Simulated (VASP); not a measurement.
# MgS (P6_3mc) in VASP: further runs

One crystal, MgS, is run at these levels: LDA, r2SCAN; tasks: single point, relaxation of the atoms.

Program: VASP 6.6.1. These are calculated values, not measurements. Logs are shortened: lines on timing, memory, paths and dates and some standing lists are left out, and cuts for length are marked.

### Step 1. The crystal as given

The structure is hexagonal, space group P6_3mc (No. 186). Conventional cell: a = 3.985 Å, b = 3.985 Å, c = 6.359 Å, α = 90.00°, β = 90.00°, γ = 120.00°. Mg (site symmetry 3m) has 4 S at 2.42 to 2.43 Å as nearest neighbours. S (site symmetry 3m) has 4 Mg at 2.42 to 2.43 Å as nearest neighbours.

The cell comes from a database or a generator and needn't be the stable form of this composition.

### Step 2. Single point, LDA (strain hydro of -0.005, ions relaxed)

INCAR reads:

```
  ALGO = Normal
  EDIFF = 1E-6
  ENCUT = 520
  GGA = CA
  ISIF = 2
  ISMEAR = 0
  LASPH = True
  LCHARG = False
  LREAL = False
  LWAVE = False
  NBANDS = 16
  NELM = 60
  PREC = Accurate
  SIGMA = 0.01
```

KPOINTS reads:

```
k-points
0
Gamma
  6 6 4
```

POSCAR reads:

```
MgS
1.0
    3.9650179947      0.0000000000      0.0000000000
   -1.9825089974      3.4338063099      0.0000000000
    0.0000000000      0.0000000000      6.3275202231
Mg S
2 2
Direct
    0.6666666667      0.3333333333      0.4965257075
    0.3333333333      0.6666666667      0.9965257075
    0.3333333333      0.6666666667      0.3784732925
    0.6666666667      0.3333333333      0.8784732925
```

Potentials or basis: VASP PAW LDA potentials, release 64 (Mg, S).

On the command line:

```console
$ cat potpaw_LDA.64/Mg/POTCAR potpaw_LDA.64/S/POTCAR > POTCAR
$ mpirun -np 1 vasp_std > vasp.out
```

OUTCAR:

```text
EDIFF = 1E-6
   ENCUT = 520
   GGA = CA
   ISIF = 2
   ISMEAR = 0
   LASPH = True
   LREAL = False
   NELM = 60
   PREC = Accurate

 ion  position               nearest neighbor table
   1  0.667  0.333  0.497-   3 2.41   3 2.41   3 2.41   4 2.42
   2  0.333  0.667  0.997-   4 2.41   4 2.41   4 2.41   3 2.42
   3  0.333  0.667  0.378-   1 2.41   1 2.41   1 2.41   2 2.42
   4  0.667  0.333  0.878-   2 2.41   2 2.41   2 2.41   1 2.42

  LATTYP: Found a hexagonal cell.
 ALAT       =     3.9650179947
 C/A-ratio  =     1.5958364455

  Lattice vectors:

 A1 = (   3.9650179947,   0.0000000000,   0.0000000000)
 A2 = (  -1.9825089974,   3.4338063099,   0.0000000000)
 A3 = (   0.0000000000,   0.0000000000,   6.3275202231)

Analysis of symmetry for initial positions (statically):
=====================================================================
 Subroutine PRICEL returns:
 Original cell was already a primitive cell.

 Routine SETGRP: Setting up the symmetry group for a
 hexagonal supercell.

 Subroutine GETGRP returns: Found 12 space group operations
 (whereof  6 operations were pure point group operations)
 out of a pool of 24 trial point group operations.

The static configuration has the point symmetry C_3v.
 The point group associated with its full space group is C_6v.

Analysis of symmetry for dynamics (positions and initial velocities):
=====================================================================
 Subroutine PRICEL returns:
 Original cell was already a primitive cell.

 Routine SETGRP: Setting up the symmetry group for a
 hexagonal supercell.

 Subroutine GETGRP returns: Found 12 space group operations
 (whereof  6 operations were pure point group operations)
 out of a pool of 24 trial point group operations.

The dynamic configuration has the point symmetry C_3v.
 The point group associated with its full space group is C_6v.

 Subroutine INISYM returns: Found 12 space group operations
 (whereof  6 operations are pure point group operations),
 and found     1 'primitive' translations

----------------------------------------------------------------------------------------

                                     Primitive cell

  volume of cell :      86.1498

  direct lattice vectors                    reciprocal lattice vectors
     3.965017995  0.000000000  0.000000000     0.252205665  0.145611009  0.000000000
    -1.982508997  3.433806310  0.000000000     0.000000000  0.291222017  0.000000000
     0.000000000  0.000000000  6.327520223     0.000000000  0.000000000  0.158039795

  length of vectors
     3.965017995  3.965017995  6.327520223     0.291222017  0.291222017  0.158039795

  position of ions in fractional coordinates (direct lattice)
     0.666666667  0.333333333  0.496525707
     0.333333333  0.666666667  0.996525707
     0.333333333  0.666666667  0.378473292
     0.666666667  0.333333333  0.878473292

  ion indices of the primitive-cell ions
   primitive index   ion index
                 1           1
                 2           2
                 3           3
                 4           4

----------------------------------------------------------------------------------------

 KPOINTS: k-points

Automatic generation of k-mesh.
 Grid dimensions read from file:
 generate k-points for:    6    6    4

 Generating k-lattice:

  Cartesian coordinates                     Fractional coordinates (reciprocal lattice)
     0.042034277  0.024268501  0.000000000     0.166666667  0.000000000  0.000000000
     0.000000000  0.048537003  0.000000000     0.000000000  0.166666667  0.000000000
     0.000000000  0.000000000  0.039509949     0.000000000  0.000000000  0.250000000

  Length of vectors
     0.048537003  0.048537003  0.039509949

  Shift w.r.t. Gamma in fractional coordinates (k-lattice)
     0.000000000  0.000000000  0.000000000

 Subroutine IBZKPT returns following result:
 ===========================================

 Found     21 irreducible k-points:

 Following reciprocal coordinates:
            Coordinates               Weight
  0.000000  0.000000  0.000000      1.000000
  0.166667  0.000000  0.000000      6.000000
  0.333333  0.000000  0.000000      6.000000
  0.500000  0.000000  0.000000      3.000000
  0.166667  0.166667  0.000000      6.000000
  0.333333  0.166667  0.000000     12.000000
[... 13 lines left out ...]
  0.333333  0.166667  0.500000     12.000000
  0.333333  0.333333  0.500000      2.000000
   k-points           NKPTS =     21   k-points in BZ     NKDIM =     21   number of bands    NBANDS=     16
   number of dos      NEDOS =    301   number of ions     NIONS =      4
   total plane-waves  NPLWV =  43200
   dimension x,y,z NGX =    30 NGY =   30 NGZ =   48
   dimension x,y,z NGXF=    60 NGYF=   60 NGZF=   96
   ions per type =               2   2
   NGX,Y,Z   is equivalent  to a cutoff of  12.58, 12.58, 12.61 a.u.
   NGXF,Y,Z  is equivalent  to a cutoff of  25.16, 25.16, 25.22 a.u.
 SYSTEM =  unknown system
   PREC   = accura    normal or accurate (medium, high low for compatibility)
   ISTART =      0    job   : 0-new  1-cont  2-samecut
   ICHARG =      2    charge: 1-file 2-atom 10-const
   ISPIN  =      1    spin polarized calculation?
   LNONCOLLINEAR =      F non collinear calculations
   LSORBIT =      F    spin-orbit coupling
   LASPH  =      T    aspherical Exc in radial PAW
   ENCUT  =  520.0 eV  38.22 Ry    6.18 a.u.   7.37  7.37 11.76*2*pi/ulx,y,z
   NELM   =     60;   NELMIN=  2; NELMDL= -5     # of ELM steps
   EDIFF  = 0.1E-05   stopping-criterion for ELM
   LREAL  =      F    real-space projection
   EDIFFG = 0.1E-04   stopping-criterion for IOM
   NSW    =      0    number of steps for IOM
   IBRION =     -1    ionic relax: 0-MD 1-quasi-New 2-CG
   NFREE  =      0    steps in history (QN), initial steepest desc. (CG)
   ISIF   =      2    stress and relaxation
   ISYM   =      2    0-nonsym 1-usesym 2-fastsym
   POTIM  = 0.5000    time-step for ionic-motion
   TEBEG  =    0.0;   TEEND  =   0.0 temperature during run
   PSTRESS=    0.0 pullay stress
   NELECT =      16.0000    total number of electrons
   NUPDOWN=      -1.0000    fix difference up-down
   EMIN   =  10.00;   EMAX   =-10.00  energy-range for DOS
   EFERMI =   0.00;   METHOD = LEGACY
   ISMEAR =     0;   SIGMA  =   0.01  broadening in eV -4-tet -1-fermi 0-gaus
   EFERMI_NEDOS =   21; number of points for ismear=-14 and -15
   IALGO  =     38    algorithm
   IMIX   =      4    mixing-type and parameters
     AMIX     =   0.40;   BMIX     =  1.00
     AMIX_MAG =   1.60;   BMIX_MAG =  1.00
  volume/ion in A,a.u.               =      21.54       145.34
  Fermi-wavevector in a.u.,A,eV,Ry     =   0.934035  1.765071 11.870023  0.872422
  Thomas-Fermi vector in A             =   2.060799
   LORBIT       =      0    0 simple, 1 ext, 2 COOP (PROOUT), +10 PAW based schemes
   GGA     = CA    functional components
   LHFCALC =     F    Hartree Fock is set to
   AEXX    =    0.0000 exact exchange contribution
   IVDW    =     0    specifies the selected vdW correction
   LEPSILON=     F    determine dielectric tensor
   LRPA    =     F    only Hartree local field effects (RPA)
 non-spin polarized calculation
 Gauss-broadening in eV      SIGMA  =   0.01
  energy-cutoff  :      520.00
  volume of cell :       86.15
 maximum number of plane-waves:      2364
 NGX is ok and might be reduce to    30
   NGX = 15   NGY = 15   NGZ = 23

 number of electron      16.0000000 magnetization

 Free energy of the ion-electron system (eV)
  ---------------------------------------------------
  ext. energy  EPLUGINS =         0.00000000
  ---------------------------------------------------
  free energy    TOTEN  =       -18.82087269 eV

  energy without entropy =      -18.82087269  energy(sigma->0) =      -18.82087269

 E-fermi :   1.4056     XC(G=0):  -8.9535

 val. band max:        1.3530867350   @ k =   0.0000   0.0000   0.0000
 cond. band min:       4.7861066800   @ k =   0.0000   0.0000   0.0000
 fundamental gap:      3.4330199449
 Fermi energy:         1.4055995770

 k-point     1 :       0.0000    0.0000    0.0000
  band No.  band energies     occupation
      1     -10.1979      2.00000
      2      -9.3612      2.00000
      3      -2.1324      2.00000
      4       0.7567      2.00000
      5       0.7567      2.00000
      6       1.2057      2.00000
[... 8 lines left out ...]
     15       9.8369      0.00000
     16      10.5384      0.00000

 k-point     2 :       0.1667    0.0000    0.0000
  band No.  band energies     occupation
      1     -10.0478      2.00000
      2      -9.2881      2.00000
      3      -1.9036      2.00000
      4      -0.0788      2.00000
      5       0.3598      2.00000
      6       0.5300      2.00000
[... 8 lines left out ...]
     15       9.9899      0.00000
     16       9.9995      0.00000

 k-point     3 :       0.3333    0.0000    0.0000
  band No.  band energies     occupation
      1      -9.6867      2.00000
      2      -9.1653      2.00000
      3      -1.4361      2.00000
      4      -1.1946      2.00000
      5      -0.7685      2.00000
      6       0.1760      2.00000
[... 8 lines left out ...]
     15      10.0344      0.00000
     16      11.4864      0.00000

 k-point     4 :       0.5000    0.0000    0.0000
  band No.  band energies     occupation
      1      -9.4331      2.00000
      2      -9.1548      2.00000
      3      -1.8902      2.00000
      4      -1.2620      2.00000
      5      -0.6886      2.00000
      6       0.0264      2.00000
[... 8 lines left out ...]
     15      10.4185      0.00000
     16      12.4689      0.00000
[... 267 lines left out ...]
 k-point    19 :       0.1667    0.1667    0.5000
  band No.  band energies     occupation
      1      -9.5053      2.00000
      2      -9.5053      2.00000
      3      -1.2875      2.00000
      4      -1.2875      2.00000
      5       0.2365      2.00000
      6       0.2365      2.00000
[... 8 lines left out ...]
     15      10.2490      0.00000
     16      10.2490      0.00000

 k-point    20 :       0.3333    0.1667    0.5000
  band No.  band energies     occupation
      1      -9.2929      2.00000
      2      -9.2929      2.00000
      3      -1.7764      2.00000
      4      -1.7764      2.00000
      5      -0.2100      2.00000
      6      -0.2100      2.00000
[... 8 lines left out ...]
     15      10.7773      0.00000
     16      10.7773      0.00000

 k-point    21 :       0.3333    0.3333    0.5000
  band No.  band energies     occupation
      1      -9.2195      2.00000
      2      -9.2195      2.00000
      3      -1.6466      2.00000
      4      -1.6466      2.00000
      5      -0.8279      2.00000
      6      -0.8279      2.00000
[... 8 lines left out ...]
     15      10.5827      0.00000
     16      10.5827      0.00000

------------------------ aborting loop because EDIFF is reached ----------------------------------------

  FORCE on cell =-STRESS in cart. coord.  units (eV):
  Direction    XX          YY          ZZ          XY          YZ          ZX
  --------------------------------------------------------------------------------------
  -------------------------------------------------------------------------------------
  Total        0.3478622      0.3478622      0.3218334     -0.0000000      0.0000000      0.0000000
  in kB        6.4693892      6.4693892      5.9853170     -0.0000000      0.0000000      0.0000000
  external PRESSURE =       6.3080318 kB  Pullay stress =       0.0000000 kB

 VOLUME and BASIS-vectors are now :
 -----------------------------------------------------------------------------
  energy-cutoff  :      520.00
  volume of cell :       86.15
      direct lattice vectors                 reciprocal lattice vectors
     3.965017995  0.000000000  0.000000000     0.252205665  0.145611009  0.000000000
    -1.982508997  3.433806310  0.000000000     0.000000000  0.291222017  0.000000000
     0.000000000  0.000000000  6.327520223     0.000000000  0.000000000  0.158039795

 POSITION                                       TOTAL-FORCE (eV/Angst)
 -----------------------------------------------------------------------------------
      1.98251      1.14460      3.14178        -0.000000     -0.000000      0.002233
     -0.00000      2.28920      6.30554        -0.000000      0.000000      0.002233
     -0.00000      2.28920      2.39480        -0.000000      0.000000     -0.002233
      1.98251      1.14460      5.55856         0.000000     -0.000000     -0.002233
 -----------------------------------------------------------------------------------
    total drift:                               -0.000000      0.000000     -0.000380

  FREE ENERGIE OF THE ION-ELECTRON SYSTEM (eV)
  ---------------------------------------------------
  free  energy   TOTEN  =       -18.8208726888 eV

  energy  without entropy=      -18.8208726888  energy(sigma->0) =      -18.82087269
```

It took 11 s on 1 thread of Intel Xeon 6975P-C (Granite Rapids), shared host; peak memory 0.16 GiB.

What came out:

```
Free energy            : -18.8209 eV
Pressure               : 0.6 GPa
Band gap on the k mesh : 3.43 eV, direct
```

Forces in eV/Å, atoms in the order of the input:
```
Mg   0.000  0.000  0.002
Mg   0.000  0.000  0.002
S    0.000  0.000 -0.002
S    0.000  0.000 -0.002
```

Levels at points of the mesh, in eV from the valence-band top:
| k point | band 6 | band 7 | band 8 | band 9 | band 10 | band 11 |
| --- | --- | --- | --- | --- | --- | --- |
| (0.00, 0.00, 0.00) | -0.15 | -0.15 | 0.00 | 3.43 | 4.62 | 7.40 |
| (0.50, 0.00, 0.00) | -1.33 | -1.03 | -0.48 | 4.52 | 5.03 | 5.76 |
| (0.00, 0.00, 0.50) | -0.38 | -0.38 | -0.38 | 4.91 | 4.91 | 7.55 |
| (0.50, 0.00, 0.50) | -0.95 | -0.87 | -0.87 | 4.46 | 4.46 | 6.18 |

(Continued in part 2 of 2.)
